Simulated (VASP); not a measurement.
# Ca3Mg (Fm-3m) in VASP: further runs

The runs below take Ca3Mg through single point, with PBEsol.

Everything below comes from runs of VASP 6.6.1. Logs are shortened: lines on timing, memory, paths and dates and some standing lists are left out, and cuts for length are marked.

## (1) The cell of the first run

Symmetry: Fm-3m, No. 225, cubic system. Conventional cell: a = 8.179 Å, b = 8.179 Å, c = 8.179 Å, α = 90.00°, β = 90.00°, γ = 90.00°. Ca (site symmetry m-3m) has 8 Ca at 3.54 Å and 6 Mg at 4.09 Å within 4.7 Å. Within 4.7 Å of Ca (site symmetry -43m) lie 10 Ca at 3.54 to 4.09 Å and 4 Mg at 3.54 Å. Mg (site symmetry m-3m) has 14 Ca at 3.54 to 4.09 Å within 4.7 Å.

## (2) Single point, PBEsol

Contents of INCAR:

```
PREC = Accurate
ENCUT = 520
EDIFF = 1E-7
ISMEAR = -1
SIGMA = 0.1
LREAL = False
LASPH = True
NELM = 100
ALGO = Normal
ISIF = 2
LWAVE = False
LCHARG = False
GGA = PS
NBANDS = 24
```

Contents of KPOINTS:

```
regular mesh
0
Gamma
  5 5 5
```

Contents of POSCAR:

```
Ca3Mg
1.0
    0.0000000000      4.0894041730      4.0894041730
    4.0894041730      0.0000000000      4.0894041730
    4.0894041730      4.0894041730      0.0000000000
Ca Mg
3 1
Direct
    0.5000000000      0.5000000000      0.5000000000
    0.2500000000      0.2500000000      0.2500000000
    0.7500000000      0.7500000000      0.7500000000
    0.0000000000      0.0000000000      0.0000000000
```

Potentials or basis: VASP PAW PBE potentials, release 64 (Ca_sv, Mg).

Started as:

```sh
$ cat potpaw_PBE.64/Ca_sv/POTCAR potpaw_PBE.64/Mg/POTCAR > POTCAR
$ mpirun -np 1 vasp_std > vasp.out
```

OUTCAR:

```text
PREC = Accurate
   ENCUT = 520
   EDIFF = 1E-7
   ISMEAR = -1
   LREAL = False
   LASPH = True
   NELM = 100
   ISIF = 2
   GGA = PS

 ion  position               nearest neighbor table
   1  0.500  0.500  0.500-
   2  0.250  0.250  0.250-
   3  0.750  0.750  0.750-
   4  0.000  0.000  0.000-

  LATTYP: Found a face centered cubic cell.
 ALAT       =     8.1788083460

  Lattice vectors:

 A1 = (   0.0000000000,   4.0894041730,   4.0894041730)
 A2 = (   4.0894041730,   0.0000000000,   4.0894041730)
 A3 = (   4.0894041730,   4.0894041730,   0.0000000000)

Analysis of symmetry for initial positions (statically):
=====================================================================
 Subroutine PRICEL returns:
 Original cell was already a primitive cell.

 Routine SETGRP: Setting up the symmetry group for a
 face centered cubic supercell.

 Subroutine GETGRP returns: Found 48 space group operations
[... 9 lines left out ...]

 Routine SETGRP: Setting up the symmetry group for a
 face centered cubic supercell.

 Subroutine GETGRP returns: Found 48 space group operations
[... 11 lines left out ...]
                                     Primitive cell

  volume of cell :     136.7761

  direct lattice vectors                    reciprocal lattice vectors
     0.000000000  4.089404173  4.089404173    -0.122267201  0.122267201  0.122267201
     4.089404173  0.000000000  4.089404173     0.122267201 -0.122267201  0.122267201
     4.089404173  4.089404173  0.000000000     0.122267201  0.122267201 -0.122267201

  length of vectors
     5.783290843  5.783290843  5.783290843     0.211773003  0.211773003  0.211773003

  position of ions in fractional coordinates (direct lattice)
     0.500000000  0.500000000  0.500000000
     0.250000000  0.250000000  0.250000000
     0.750000000  0.750000000  0.750000000
     0.000000000  0.000000000  0.000000000

  ion indices of the primitive-cell ions
   primitive index   ion index
                 1           1
                 2           2
                 3           3
                 4           4

----------------------------------------------------------------------------------------

 KPOINTS: regular mesh

[... 44 lines left out ...]
   ISTART =      0    job   : 0-new  1-cont  2-samecut
   ICHARG =      2    charge: 1-file 2-atom 10-const
   ISPIN  =      1    spin polarized calculation?
   LNONCOLLINEAR =      F non collinear calculations
   LSORBIT =      F    spin-orbit coupling
   LASPH  =      T    aspherical Exc in radial PAW
   ENCUT  =  520.0 eV  38.22 Ry    6.18 a.u.  10.75 10.75 10.75*2*pi/ulx,y,z
   NELM   =    100;   NELMIN=  2; NELMDL= -5     # of ELM steps
   EDIFF  = 0.1E-06   stopping-criterion for ELM
   LREAL  =      F    real-space projection
   EDIFFG = 0.1E-05   stopping-criterion for IOM
   NSW    =      0    number of steps for IOM
   IBRION =     -1    ionic relax: 0-MD 1-quasi-New 2-CG
   NFREE  =      0    steps in history (QN), initial steepest desc. (CG)
   ISIF   =      2    stress and relaxation
   ISYM   =      2    0-nonsym 1-usesym 2-fastsym
   POTIM  = 0.5000    time-step for ionic-motion
   TEBEG  =    0.0;   TEEND  =   0.0 temperature during run
   PSTRESS=    0.0 pullay stress
   NELECT =      32.0000    total number of electrons
   NUPDOWN=      -1.0000    fix difference up-down
   EMIN   =  10.00;   EMAX   =-10.00  energy-range for DOS
   EFERMI =   0.00;   METHOD = LEGACY
   ISMEAR =    -1;   SIGMA  =   0.10  broadening in eV -4-tet -1-fermi 0-gaus
   EFERMI_NEDOS =   21; number of points for ismear=-14 and -15
   IALGO  =     38    algorithm
   IMIX   =      4    mixing-type and parameters
     AMIX     =   0.40;   BMIX     =  1.00
     AMIX_MAG =   1.60;   BMIX_MAG =  1.00
  volume/ion in A,a.u.               =      34.19       230.75
  Fermi-wavevector in a.u.,A,eV,Ry     =   1.008761  1.906281 13.845261  1.017598
  Thomas-Fermi vector in A             =   2.141647
   LORBIT       =      0    0 simple, 1 ext, 2 COOP (PROOUT), +10 PAW based schemes
   GGA     = PS    functional components
   LHFCALC =     F    Hartree Fock is set to
   AEXX    =    0.0000 exact exchange contribution
   IVDW    =     0    specifies the selected vdW correction
   LEPSILON=     F    determine dielectric tensor
   LRPA    =     F    only Hartree local field effects (RPA)
 non-spin polarized calculation
  energy-cutoff  :      520.00
  volume of cell :      136.78
 maximum number of plane-waves:      3695
 NGX is ok and might be reduce to    48
   NGX = 21   NGY = 21   NGZ = 21

 number of electron      31.9999999 magnetization

 Free energy of the ion-electron system (eV)
  ---------------------------------------------------
  ext. energy  EPLUGINS =         0.00000000
  ---------------------------------------------------
  free energy    TOTEN  =        -8.16681459 eV

  energy without entropy =       -7.97479712  energy(sigma->0) =       -8.07080585

 E-fermi :   2.2537     XC(G=0):  -8.2266

 val. band max:        2.2453708228   @ k =   0.4000   0.2000   0.0000
 cond. band min:       2.2670542775   @ k =   0.2000   0.2000   0.0000
 fundamental gap:      0.0216834548
 Fermi energy:         2.2537292200

 k-point     1 :       0.0000    0.0000    0.0000
  band No.  band energies     occupation
      1     -39.3658      2.00000
      2     -39.1937      2.00000
      3     -39.1892      2.00000
      4     -20.4825      2.00000
      5     -20.4825      2.00000
      6     -20.4825      2.00000
[... 259 lines left out ...]
     23       4.5869      0.00000
     24       5.2418      0.00000

------------------------ aborting loop because EDIFF is reached ----------------------------------------

  FORCE on cell =-STRESS in cart. coord.  units (eV):
  Direction    XX          YY          ZZ          XY          YZ          ZX
  --------------------------------------------------------------------------------------
  -------------------------------------------------------------------------------------
  Total        0.3111535      0.3111535      0.3111535      0.0000000     -0.0000000      0.0000000
  in kB        3.6448123      3.6448123      3.6448123      0.0000000     -0.0000000      0.0000000
  external PRESSURE =       3.6448123 kB  Pullay stress =       0.0000000 kB

 VOLUME and BASIS-vectors are now :
 -----------------------------------------------------------------------------
  energy-cutoff  :      520.00
  volume of cell :      136.78
      direct lattice vectors                 reciprocal lattice vectors
     0.000000000  4.089404173  4.089404173    -0.122267201  0.122267201  0.122267201
     4.089404173  0.000000000  4.089404173     0.122267201 -0.122267201  0.122267201
     4.089404173  4.089404173  0.000000000     0.122267201  0.122267201 -0.122267201

 POSITION                                       TOTAL-FORCE (eV/Angst)
 -----------------------------------------------------------------------------------
      4.08940      4.08940      4.08940         0.000000      0.000000      0.000000
      2.04470      2.04470      2.04470         0.000000      0.000000      0.000000
      6.13411      6.13411      6.13411        -0.000000     -0.000000     -0.000000
      0.00000      0.00000      0.00000         0.000000      0.000000      0.000000
 -----------------------------------------------------------------------------------
    total drift:                               -0.000000     -0.000000     -0.000000

  FREE ENERGIE OF THE ION-ELECTRON SYSTEM (eV)
  ---------------------------------------------------
  free  energy   TOTEN  =        -8.1668145877 eV

  energy  without entropy=       -7.9747971175  energy(sigma->0) =       -8.07080585
```

OSZICAR:

```text
N       E                     dE             d eps       ncg     rms          rms(c)
DAV:   1     0.283069927287E+03    0.28307E+03   -0.15441E+04   480   0.120E+03
DAV:   2     0.917702567291E+01   -0.27389E+03   -0.26811E+03   496   0.355E+02
DAV:   3    -0.680156538680E+01   -0.15979E+02   -0.15391E+02   928   0.620E+01
DAV:   4    -0.819737573740E+01   -0.13958E+01   -0.13779E+01   760   0.164E+01
DAV:   5    -0.824514774226E+01   -0.47772E-01   -0.47741E-01   736   0.307E+00    0.415E+00
DAV:   6    -0.818482222429E+01    0.60326E-01   -0.13245E-01   656   0.210E+00    0.247E+00
DAV:   7    -0.816883207186E+01    0.15990E-01   -0.71712E-02   624   0.208E+00    0.330E-01
DAV:   8    -0.816666394863E+01    0.21681E-02   -0.99592E-03   728   0.588E-01    0.112E-01
DAV:   9    -0.816680736919E+01   -0.14342E-03   -0.99404E-04   808   0.161E-01    0.574E-02
DAV:  10    -0.816684838761E+01   -0.41018E-04   -0.41574E-04   680   0.189E-01    0.906E-02
DAV:  11    -0.816681283238E+01    0.35555E-04   -0.14959E-04   624   0.124E-01    0.499E-03
DAV:  12    -0.816681376668E+01   -0.93430E-06   -0.12783E-05   800   0.204E-02    0.378E-03
DAV:  13    -0.816681518057E+01   -0.14139E-05   -0.77931E-07   664   0.937E-03    0.296E-03
DAV:  14    -0.816681456760E+01    0.61297E-06   -0.14458E-07   528   0.390E-03    0.968E-05
DAV:  15    -0.816681458775E+01   -0.20147E-07   -0.97045E-09   392   0.792E-04
   1 F= -.81668146E+01 E0= -.80708059E+01  d E =-.192017E+00
```

stdout:

```text
POSCAR found type information on POSCAR CaMg
 POSCAR found :  2 types and       4 ions
 scaLAPACK will be used
 -----------------------------------------------------------------------------
|                                                                             |
|                                                                             |
|     You enforced a specific xc type in the INCAR file but a different       |
|     I HOPE YOU KNOW WHAT YOU ARE DOING!                                     |
|                                                                             |
 -----------------------------------------------------------------------------

 LDA part: xc-table for (Slater+PW92), standard interpolation
 POSCAR, INCAR and KPOINTS ok, starting setup
 FFT: planning ... GRIDC
 FFT: planning ... GRID_SOFT
 FFT: planning ... GRID
 WAVECAR not read
 entering main loop
```

It took 54 s on 1 thread of AMD EPYC 7R13 (Zen 3), shared host; peak memory 0.29 GiB.

What came out:

```
Free energy            : -8.1668 eV
Pressure               : 0.4 GPa
Band gap on the k mesh : zero (band 16 reaches 2.34 eV, above the bottom of band 17 at 2.18 eV)
```

Caveat: the PAW data sets were made with another functional, which shifts forces and pressure a little.

## (3) Single point, PBEsol

This run uses another cell than the first one, of 35.27 Å³/atom, 1.032 times its volume.

Contents of INCAR:

```
ALGO = Normal
EDIFF = 1E-6
ENCUT = 520
GGA = PS
ISIF = 2
ISMEAR = -1
LASPH = True
LCHARG = False
LREAL = False
LWAVE = False
NBANDS = 24
NELM = 80
PREC = Accurate
SIGMA = 0.1
```

Contents of KPOINTS:

```
k-points
0
Gamma
  5 5 5
```

Contents of POSCAR:

```
Ca3Mg
1.0
    0.0000000000      4.1320051990      4.1320051990
    4.1320051990      0.0000000000      4.1320051990
    4.1320051990      4.1320051990      0.0000000000
Ca Mg
3 1
Direct
    0.5000000000      0.5000000000      0.5000000000
    0.2500000000      0.2500000000      0.2500000000
    0.7500000000      0.7500000000      0.7500000000
    0.0000000000      0.0000000000      0.0000000000
```

Potentials or basis: VASP PAW PBE potentials, release 64 (Ca_sv, Mg).

Started as:

```sh
$ cat potpaw_PBE.64/Ca_sv/POTCAR potpaw_PBE.64/Mg/POTCAR > POTCAR
$ mpirun -np 1 vasp_std > vasp.out
```

OUTCAR:

```text
EDIFF = 1E-6
   ENCUT = 520
   GGA = PS
   ISIF = 2
   ISMEAR = -1
   LASPH = True
   LREAL = False
   NELM = 80
   PREC = Accurate

 ion  position               nearest neighbor table
   1  0.500  0.500  0.500-
   2  0.250  0.250  0.250-
   3  0.750  0.750  0.750-
   4  0.000  0.000  0.000-

  LATTYP: Found a face centered cubic cell.
 ALAT       =     8.2640103980

  Lattice vectors:

 A1 = (   0.0000000000,   4.1320051990,   4.1320051990)
 A2 = (   4.1320051990,   0.0000000000,   4.1320051990)
 A3 = (   4.1320051990,   4.1320051990,   0.0000000000)

Analysis of symmetry for initial positions (statically):
=====================================================================
 Subroutine PRICEL returns:
 Original cell was already a primitive cell.

[... 152 lines left out ...]
  ext. energy  EPLUGINS =         0.00000000
  ---------------------------------------------------
  free energy    TOTEN  =        -8.16858470 eV

  energy without entropy =       -7.97488404  energy(sigma->0) =       -8.07173437

 E-fermi :   2.1230     XC(G=0):  -8.1251

 val. band max:        2.1164383628   @ k =   0.2000   0.0000   0.0000
 cond. band min:       2.1316595004   @ k =   0.2000   0.2000   0.0000
 fundamental gap:      0.0152211376
 Fermi energy:         2.1230145945

 k-point     1 :       0.0000    0.0000    0.0000
  band No.  band energies     occupation
      1     -39.5628      2.00000
      2     -39.4017      2.00000
      3     -39.3977      2.00000
      4     -20.6710      2.00000
      5     -20.6710      2.00000
      6     -20.6710      2.00000
[... 259 lines left out ...]
     23       4.4178      0.00000
     24       5.0474      0.00000

------------------------ aborting loop because EDIFF is reached ----------------------------------------

  FORCE on cell =-STRESS in cart. coord.  units (eV):
  Direction    XX          YY          ZZ          XY          YZ          ZX
  --------------------------------------------------------------------------------------
  -------------------------------------------------------------------------------------
  Total       -0.2478067     -0.2478067     -0.2478067     -0.0000000      0.0000000      0.0000000
  in kB       -2.8139157     -2.8139157     -2.8139157     -0.0000000      0.0000000      0.0000000
  external PRESSURE =      -2.8139157 kB  Pullay stress =       0.0000000 kB

 VOLUME and BASIS-vectors are now :
 -----------------------------------------------------------------------------
  energy-cutoff  :      520.00
  volume of cell :      141.10
      direct lattice vectors                 reciprocal lattice vectors
     0.000000000  4.132005199  4.132005199    -0.121006624  0.121006624  0.121006624
     4.132005199  0.000000000  4.132005199     0.121006624 -0.121006624  0.121006624
     4.132005199  4.132005199  0.000000000     0.121006624  0.121006624 -0.121006624

 POSITION                                       TOTAL-FORCE (eV/Angst)
 -----------------------------------------------------------------------------------
      4.13201      4.13201      4.13201        -0.000000      0.000000      0.000000
      2.06600      2.06600      2.06600        -0.000000     -0.000000     -0.000000
      6.19801      6.19801      6.19801         0.000000      0.000000      0.000000
      0.00000      0.00000      0.00000        -0.000000      0.000000      0.000000
 -----------------------------------------------------------------------------------
    total drift:                               -0.000000     -0.000000     -0.000000

  FREE ENERGIE OF THE ION-ELECTRON SYSTEM (eV)
  ---------------------------------------------------
  free  energy   TOTEN  =        -8.1685847028 eV

  energy  without entropy=       -7.9748840399  energy(sigma->0) =       -8.07173437
```

OSZICAR:

```text
N       E                     dE             d eps       ncg     rms          rms(c)
DAV:   1     0.289683403719E+03    0.28968E+03   -0.15371E+04   480   0.118E+03
DAV:   2     0.924717486194E+01   -0.28044E+03   -0.27391E+03   512   0.360E+02
DAV:   3    -0.683383363527E+01   -0.16081E+02   -0.15663E+02   920   0.630E+01
DAV:   4    -0.818134022067E+01   -0.13475E+01   -0.13245E+01   736   0.164E+01
DAV:   5    -0.824213592153E+01   -0.60796E-01   -0.60779E-01   728   0.361E+00    0.415E+00
DAV:   6    -0.818528096008E+01    0.56855E-01   -0.12210E-01   680   0.205E+00    0.250E+00
DAV:   7    -0.817079605261E+01    0.14485E-01   -0.75129E-02   616   0.211E+00    0.312E-01
DAV:   8    -0.816844231561E+01    0.23537E-02   -0.10421E-02   728   0.589E-01    0.908E-02
DAV:   9    -0.816859182643E+01   -0.14951E-03   -0.11029E-03   776   0.171E-01    0.353E-02
DAV:  10    -0.816860009598E+01   -0.82696E-05   -0.23315E-04   688   0.126E-01    0.500E-02
DAV:  11    -0.816858460251E+01    0.15493E-04   -0.57284E-05   624   0.741E-02    0.344E-03
DAV:  12    -0.816858470283E+01   -0.10032E-06   -0.52769E-06   712   0.149E-02
   1 F= -.81685847E+01 E0= -.80717344E+01  d E =-.193701E+00
```

stdout:

```text
POSCAR found type information on POSCAR CaMg
 POSCAR found :  2 types and       4 ions
 scaLAPACK will be used
 -----------------------------------------------------------------------------
|                                                                             |
|                                                                             |
|     You enforced a specific xc type in the INCAR file but a different       |
|     I HOPE YOU KNOW WHAT YOU ARE DOING!                                     |
|                                                                             |
 -----------------------------------------------------------------------------

 LDA part: xc-table for (Slater+PW92), standard interpolation
 POSCAR, INCAR and KPOINTS ok, starting setup
 FFT: planning ... GRIDC
 FFT: planning ... GRID_SOFT
 FFT: planning ... GRID
 WAVECAR not read
 entering main loop
```

Run time: 48 s. Hardware: 1 thread of AMD EPYC 7R13 (Zen 3), shared host; peak memory 0.29 GiB.

Results:

* Free energy: -8.1686 eV
* Pressure: -0.3 GPa
* Band gap on the k mesh: zero (band 16 reaches 2.22 eV, above the bottom of band 17 at 2.04 eV)

Caveat: the PAW data sets were made with another functional, which shifts forces and pressure a little.

(Continued in part 2 of 2.)
